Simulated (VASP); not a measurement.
# SrHI: X-ray absorption with a core hole

Wanted: the near-edge structure of SrHI. The cell has space group P4/nmm. The start is a cell from a database of measured crystal structures.

Method: r2SCAN; plane waves and PAW (I, Sr_sv, H), in the first sound run; inputs show where later runs differ, in VASP 6.6.1.

Most raw output is cut from this account.

### Step 1. The host crystal

Symmetry: P4/nmm, No. 129, tetragonal system. Conventional cell: a = 4.371 Å, b = 4.371 Å, c = 8.450 Å, α = 90.00°, β = 90.00°, γ = 90.00°. I has 4 Sr at 3.20 Å nearest. Nearest to Sr lie 4 H at 2.76 Å and 4 I at 3.20 Å. H has 4 Sr at 2.76 Å nearest. Farther neighbours and most contacts between anions are not listed.

### Step 2. Relaxation

The atoms are relaxed first inside the given cell, which is kept (ISIF = 2), since local probes depend on the positions.

Input file INCAR:

```
SYSTEM = SrHI
PREC = Accurate
ENCUT = 400
EDIFF = 1E-06
NELM = 100
ISMEAR = 0
SIGMA = 0.05
LREAL = .FALSE.
ALGO = Normal
METAGGA = R2SCAN
LASPH = .TRUE.
NBANDS = 24
LWAVE = .FALSE.
LCHARG = .FALSE.
KPAR = 8
IBRION = 2
NSW = 60
ISIF = 2
EDIFFG = -0.01
```

Input file POSCAR:

```
SrHI
1.0
    4.3710000000      0.0000000000      0.0000000000
    0.0000000000      4.3710000000      0.0000000000
    0.0000000000      0.0000000000      8.4500000000
I Sr H
2 2 2
Direct
    0.0000000000      0.5000000000      0.7000000000
    0.5000000000      0.0000000000      0.3000000000
    0.0000000000      0.5000000000      0.2000000000
    0.5000000000      0.0000000000      0.8000000000
    0.0000000000      0.0000000000      0.0000000000
    0.5000000000      0.5000000000      0.0000000000
```

Input file KPOINTS:

```
Automatic mesh
0
Gamma
5 5 3
0 0 0
```

PAW data sets: I, Sr_sv and H (PBE family, release 64).

The run is started by

```
$ mpirun -np 8 vasp_std
```

The job ended after 4.3 min (8 MPI ranks of Intel Xeon Platinum 8488C (Sapphire Rapids), shared host; peak memory 2.1 GiB; 33 min of CPU time).

The PAW data sets were made with PBE, which is usual practice but a small mismatch for other functionals. The run keeps the 16 symmetry operations of its start, so it cannot find a distortion of lower symmetry.

The steps of the relaxation:

| step | energy less that of the first step (eV) | largest force (eV/Å) |
| --- | --- | --- |
| 1 | 0.0000 | 1.8350 |
| 2 | -0.4286 | 1.5300 |
| 3 | -1.1146 | 0.2133 |
| 4 | -1.1234 | 0.0610 |
| 5 | -1.1235 | 0.0434 |
| 6 | -1.1239 | 0.0387 |
| 7 | -1.1247 | 0.0295 |
| 8 | -1.1248 | 0.0259 |
| 9 | -1.1250 | 0.0162 |
| 10 | -1.1251 | 0.0032 |

The atoms that moved most (Å):

| atom | dx | dy | dz | length |
| --- | --- | --- | --- | --- |
| Sr3 | 0.000 | 0.000 | -0.404 | 0.404 |
| Sr4 | 0.000 | 0.000 | 0.404 | 0.404 |
| I2 | 0.000 | 0.000 | 0.230 | 0.230 |
| I1 | 0.000 | 0.000 | -0.230 | 0.230 |

The relaxed structure:

```xyz
6
Lattice="4.3710 0.0000 0.0000 0.0000 4.3710 0.0000 0.0000 0.0000 8.4500" Properties=species:S:1:pos:R:3 pbc="T T T"
I     0.0000    2.1855    5.6850
I     2.1855    0.0000    2.7650
Sr    0.0000    2.1855    1.2856
Sr    2.1855    0.0000    7.1644
H     0.0000    0.0000    0.0000
H     2.1855    2.1855    0.0000
```

This step gave:

| Property | Result |
| --- | --- |
| free energy (TOTEN) | -94.4041 eV |
| Fermi energy | 1.802 eV |
| pressure | -0.4235 GPa |

At r2SCAN, with these data sets, the largest force is down to 0.0032 eV/Å.

### Step 3. Supercell without a hole

This step: LDA; plane waves and PAW (I, I, Sr_sv, H) (VASP 6.6.1).

System of this step: SrHI. Symmetry: P4/nmm, No. 129, tetragonal system. The conventional cell has a = 4.371 Å, b = 4.371 Å, c = 8.450 Å, α = 90.00°, β = 90.00°, γ = 90.00°. Nearest to I lie 6 Sr at 3.43 to 4.40 Å and 4 H at 3.52 Å. Sr has 4 H at 2.54 Å and 6 I at 3.43 to 4.40 Å and 8 Sr at 4.02 to 4.37 Å nearest. Nearest to H lie 4 Sr at 2.54 Å. Farther neighbours and most contacts between anions are not listed.

The cell without a hole gives, with ICORELEVEL = 1, the Kohn-Sham core levels of the initial state. It is a supercell, which puts a hole 8.4 Å from its nearest image.

Input file INCAR:

```
SYSTEM = SrHI
PREC = Accurate
ENCUT = 400
EDIFF = 1E-05
NELM = 100
ISMEAR = 0
SIGMA = 0.05
LREAL = Auto
ALGO = Fast
GGA = CA
NBANDS = 96
LWAVE = .FALSE.
LCHARG = .FALSE.
NCORE = 8
ICORELEVEL = 1
```

Input file POSCAR:

```
SrHI
1.0
    8.7420000000      0.0000000000      0.0000000000
    0.0000000000      8.7420000000      0.0000000000
    0.0000000000      0.0000000000      8.4500000000
I I Sr H
1 7 8 8
Direct
    0.0000000000      0.2500000000      0.6727859425
    0.0000000000      0.7500000000      0.6727859425
    0.5000000000      0.2500000000      0.6727859425
    0.5000000000      0.7500000000      0.6727859425
    0.2500000000      0.0000000000      0.3272140575
    0.2500000000      0.5000000000      0.3272140575
    0.7500000000      0.0000000000      0.3272140575
    0.7500000000      0.5000000000      0.3272140575
    0.0000000000      0.2500000000      0.1521436909
    0.0000000000      0.7500000000      0.1521436909
    0.5000000000      0.2500000000      0.1521436909
    0.5000000000      0.7500000000      0.1521436909
    0.2500000000      0.0000000000      0.8478563091
    0.2500000000      0.5000000000      0.8478563091
    0.7500000000      0.0000000000      0.8478563091
    0.7500000000      0.5000000000      0.8478563091
    0.0000000000      0.0000000000      0.0000000000
    0.0000000000      0.5000000000      0.0000000000
    0.5000000000      0.0000000000      0.0000000000
    0.5000000000      0.5000000000      0.0000000000
    0.2500000000      0.2500000000      0.0000000000
    0.2500000000      0.7500000000      0.0000000000
    0.7500000000      0.2500000000      0.0000000000
    0.7500000000      0.7500000000      0.0000000000
```

Input file KPOINTS:

```
Automatic mesh
0
Gamma
2 2 3
0 0 0
```

PAW data sets: I, I, Sr_sv and H (PBE family, release 64).

The run is started by

```
$ mpirun -np 8 vasp_std
```

Wall time 1.7 min (8 MPI ranks); peak memory 1.4 GiB; 14 min of CPU time.

The PAW data sets were made with PBE, though LDA sets exist; this is a small mismatch.

Numbers from this step:

```
free energy (TOTEN) : -87.2402 eV
Fermi energy        : 1.873 eV
pressure            : -3.021 GPa
```

### Step 4. L2,3 edge, Wyckoff site I c, full hole

This step: supercell core-hole method, LDA, full hole; plane waves and PAW (I, I, Sr_sv, H) (VASP 6.6.1).

One core electron is taken from the first atom, which POSCAR lists as a species of its own, and NELECT stays that of the neutral valence shell, so the cell is charged against a background. NBANDS covers the range above the edge. The first density still holds the charge taken from the core, which is what the BRMIX lines of the log report.

Input file INCAR:

```
SYSTEM = SrHI
PREC = Accurate
ENCUT = 400
EDIFF = 1E-06
NELM = 100
ISMEAR = 0
SIGMA = 0.05
LREAL = Auto
ALGO = Normal
GGA = CA
NBANDS = 440
LWAVE = .FALSE.
LCHARG = .FALSE.
ICORELEVEL = 2
CLNT = 1
CLN = 2
CLL = 1
CLZ = 1
CH_LSPEC = .TRUE.
CH_NEDOS = 1500
CH_SIGMA = 0.5
NELECT = 144
```

POSCAR is that of step 3.

KPOINTS is that of step 3.

The run is started by

```
$ mpirun -np 8 vasp_std
```

Run time: 7.1 min. Hardware: 8 MPI ranks; peak memory 2 GiB.

Numbers from this step:

* free energy (TOTEN): 25.92 eV
* Fermi energy: 1.993 eV

Smoothed further by a Gaussian, to a width of roughly 2 to 2.4 eV in all; heights scale with one over the cell volume; the energy axis is the program's own, and the fall at its high end is where NBANDS ends. Table of imaginary dielectric function times 10^5 by photon energy; read off at these points:

| photon energy (eV) | xx | zz |
| --- | --- | --- |
| 4574.0 | 5.4e-4 | 5.0e-4 |
| 4576.0 | 0.0805 | 0.0700 |
| 4578.0 | 0.428 | 0.396 |
| 4580.0 | 0.439 | 0.493 |
| 4581.6 | 0.588 | 0.631 |
| 4582.0 | 0.614 | 0.626 |
| 4582.3 | 0.617 | 0.607 |
| 4584.0 | 0.543 | 0.532 |
| 4586.0 | 0.465 | 0.424 |
| 4588.0 | 0.445 | 0.451 |
| 4590.0 | 0.381 | 0.440 |
| 4592.0 | 0.270 | 0.296 |
| 4594.0 | 0.327 | 0.291 |
| 4596.0 | 0.342 | 0.304 |
| 4596.3 | 0.342 | 0.310 |
| 4598.0 | 0.297 | 0.290 |
| 4600.0 | 0.286 | 0.304 |
| 4602.0 | 0.270 | 0.274 |
| 4604.0 | 0.208 | 0.225 |
| 4606.0 | 0.167 | 0.198 |
| 4608.0 | 0.0980 | 0.0955 |
| 4610.0 | 0.00333 | 0.00310 |
| 4612.0 | 2.4e-6 | 2.4e-6 |

The smoothed xx curve reaches a tenth of its top at about 4576 eV.

### Step 5. L2,3 edge, Wyckoff site I c, half hole

This step: supercell core-hole method, LDA, half hole; plane waves and PAW (I, I, Sr_sv, H) (VASP 6.6.1).

Half an electron is taken from the core level (CLZ = 0.5) and none is added to the valence: the transition-potential approximation. NBANDS covers the range above the edge. The first density still holds the charge taken from the core, which is what the BRMIX lines of the log report.

INCAR, as its differences from that of step 4:

```diff
@@ -17,3 +17,3 @@
 CLL = 1
-CLZ = 1
+CLZ = 0.5
 CH_LSPEC = .TRUE.
```

POSCAR is that of step 4.

KPOINTS is that of step 4.

The run is started by

```
$ mpirun -np 8 vasp_std
```

Run time: 7.6 min. Hardware: 8 MPI ranks; peak memory 1.9 GiB; 57 min of CPU time.

Numbers from this step:

* free energy (TOTEN): -26.72 eV
* Fermi energy: 1.791 eV

The imaginary dielectric function times 10^5 has structure finer than the step of the table below, so its rows give means over 2 eV, whole bins alone (the curve runs from 4573 to 4618 eV). Peaks (eV: height): xx 4590.6: 0.404, 4597.4: 0.418, 4602.4: 0.407; zz 4591.3: 0.432, 4597.7: 0.384, 4602.8: 0.382.

Smoothed further by a Gaussian, to a width of roughly 2 to 2.4 eV in all; heights scale with one over the cell volume; the energy axis is the program's own, and the fall at its high end is where NBANDS ends. Imaginary dielectric function times 10^5 against photon energy; means over each step:

| photon energy (eV) | xx | zz |
| --- | --- | --- |
| 4576 | 0.0182 | 0.0166 |
| 4578 | 0.102 | 0.0933 |
| 4580 | 0.151 | 0.155 |
| 4582 | 0.223 | 0.231 |
| 4584 | 0.294 | 0.308 |
| 4586 | 0.342 | 0.327 |
| 4588 | 0.342 | 0.322 |
| 4590 | 0.391 | 0.386 |
| 4592 | 0.342 | 0.386 |
| 4594 | 0.270 | 0.291 |
| 4596 | 0.346 | 0.312 |
| 4598 | 0.391 | 0.360 |
| 4600 | 0.301 | 0.313 |
| 4602 | 0.386 | 0.374 |
| 4604 | 0.357 | 0.360 |
| 4606 | 0.250 | 0.292 |
| 4608 | 0.129 | 0.159 |
| 4610 | 0.00960 | 0.0114 |
| 4612 | 2.7e-5 | 3.0e-5 |

The smoothed xx curve reaches a tenth of its top at about 4577 eV.

### Step 6. L2,3 edge, Wyckoff site I c, no hole

This step: supercell core-hole method, LDA, no hole; plane waves and PAW (I, I, Sr_sv, H) (VASP 6.6.1).

With CLZ = 0 the final states feel no hole, which shows what the hole does. NBANDS covers the range above the edge.

INCAR, as its differences from that of step 5:

```diff
@@ -17,3 +17,3 @@
 CLL = 1
-CLZ = 0.5
+CLZ = 0
 CH_LSPEC = .TRUE.
@@ -21,2 +21 @@
 CH_SIGMA = 0.5
-NELECT = 144
```

POSCAR is that of step 5.

KPOINTS is that of step 5.

The run is started by

```
$ mpirun -np 8 vasp_std
```

Wall time 7.3 min (8 MPI ranks); peak memory 2 GiB; 58 min of CPU time.

Numbers from this step:

| Item | Value |
| --- | --- |
| free energy (TOTEN) | -87.2402 eV |
| Fermi energy | 1.847 eV |
| pressure | -3.019 GPa |

The imaginary dielectric function times 10^5 has structure finer than the step of the table below, so its rows give means over 2 eV, whole bins alone (the curve runs from 4573 to 4618 eV). Peaks (eV: height): xx 4592.4: 0.276, 4598.5: 0.339, 4605.0: 0.395; zz 4592.4: 0.289, 4598.5: 0.302, 4605.4: 0.365.

Smoothed further by a Gaussian, to a width of roughly 2 to 2.4 eV in all; heights scale with one over the cell volume; the energy axis is the program's own, and the fall at its high end is where NBANDS ends. Imaginary dielectric function times 10^5 against photon energy; means over each step:

| photon energy (eV) | xx | zz |
| --- | --- | --- |
| 4576 | 0.00629 | 0.00559 |
| 4578 | 0.0387 | 0.0367 |
| 4580 | 0.0643 | 0.0655 |
| 4582 | 0.0900 | 0.0923 |
| 4584 | 0.131 | 0.132 |
| 4586 | 0.162 | 0.172 |
| 4588 | 0.192 | 0.175 |
| 4590 | 0.217 | 0.205 |
| 4592 | 0.259 | 0.272 |
| 4594 | 0.222 | 0.243 |
| 4596 | 0.187 | 0.203 |
| 4598 | 0.303 | 0.272 |
| 4600 | 0.282 | 0.266 |
| 4602 | 0.268 | 0.278 |
| 4604 | 0.368 | 0.345 |
| 4606 | 0.339 | 0.344 |
| 4608 | 0.156 | 0.192 |
| 4610 | 0.0111 | 0.0157 |
| 4612 | 3.3e-5 | 5.2e-5 |
| 4614 | 0 | 0 |

The smoothed xx curve reaches a tenth of its top at about 4578 eV.

### Step 7. L2,3 edge, one more run

This step: supercell core-hole method, LDA; plane waves and PAW (I, I, Sr_sv, H) (VASP 6.6.1).

This run repeats the step with a slip in the input.

INCAR, as its differences from that of step 6:

```diff
@@ -4,3 +4,3 @@
 EDIFF = 1E-06
-NELM = 100
+NELM = 60
 ISMEAR = 0
@@ -10,3 +10,3 @@
 GGA = CA
-NBANDS = 440
+NBANDS = 80
 LWAVE = .FALSE.
@@ -17,3 +17,3 @@
 CLL = 1
-CLZ = 0
+CLZ = 1
 CH_LSPEC = .TRUE.
```

POSCAR is that of step 6.

KPOINTS is that of step 6.

The run is started by

```
$ mpirun -np 8 vasp_std
```

It took 65 s on 8 MPI ranks; peak memory 1.6 GiB; 8.6 min of CPU time.

The run converged, but on settings that are not sound, so its numbers are not to be trusted.

The fault in the input: too few bands for the spectrum (NBANDS = 80). 

### Step 8. Summary

This step: supercell core-hole method, LDA; plane waves and PAW (VASP 6.6.1).

This step runs nothing: it gathers the runs above.

Core-hole runs:

| site | hole | cost (core minutes) |
| --- | --- | --- |
| I c | full hole | 56.95 |
| I c | half hole | 61.08 |
| I c | no hole | 58.68 |

### Step 9. Summary of results

| Property | Result |
| --- | --- |
| L2,3 edge of I c, full hole | xx reaches a tenth of its top at 4575.9 eV on the program's axis; share within the next 5 eV of the next 20 eV: 22 % |
| L2,3 edge of I c, half hole | xx reaches a tenth of its top at 4576.8 eV on the program's axis; share within the next 5 eV of the next 20 eV: 12 % |
| L2,3 edge of I c, no hole | xx reaches a tenth of its top at 4578.0 eV on the program's axis; share within the next 5 eV of the next 20 eV: 11 % |

What this shows: The I L2,3 edge, for light polarised along x, reaches a tenth of its top at 4575.9 eV on the program's axis. That mark passes over any weaker pre-edge, and only dipole transitions enter. In the charged run (full hole) weight just under or at the onset may be a state bound to the hole or the highest filled band counted as a final state; this wasn't checked, so onset and share of that run are in doubt. In the charged run (half hole) weight just under or at the onset may be a state bound to the hole or the highest filled band counted as a final state; this wasn't checked, so onset and share of that run are in doubt. Share of the first 20 eV of absorption that lies within 5 eV of the onset: 11 % with no hole, 12 % with half hole and 22 % with full hole. One site of the element was run (Wyckoff letter c). With 24 atoms and a 2×2×3 mesh the peak shapes still carry the imprint of the mesh, and the holes are close enough to feel one another. The fall at the high end is where NBANDS ends. The method knows neither the spin-orbit splitting of the core shell nor multiplets, so the measured edge has more structure; for so heavy an atom the two spin-orbit partners are separate edges, far apart. The other core electrons stay frozen, so neither the program's energy axis nor the change of TOTEN is an excitation energy; spectra are aligned at the onset when set beside measurement. The given cell is kept, although it stands at -3.0 GPa at LDA and ENCUT = 400 eV, which holds the mismatch of the given cell with this functional and any basis-set error; the relaxation of the atoms, at r2SCAN and ENCUT = 400 eV, gave -0.4 GPa. Not tabulated here, as repeats of values shown or as unfit to read for their mesh, reference level or band range: gaps (L2,3 edge, relaxation, supercell without a hole); pressures of a box with vacuum or a charge (L2,3 edge). The run with too few bands for the spectrum isn't used: the spectrum ends just above the edge.

[Lines on the potential files, build, host, timing and source positions are cut from VASP's logs without a mark.]

[Logs are printed without paths, hosts, clocks, repeated set-up lines and the standing remarks that a program may print on its own settings, such as how far it seeks lower states.]

[Hosts, paths, dates, database ids (printed as entryN), source tags and the programs' standing remarks are cut or masked in the printed files.]
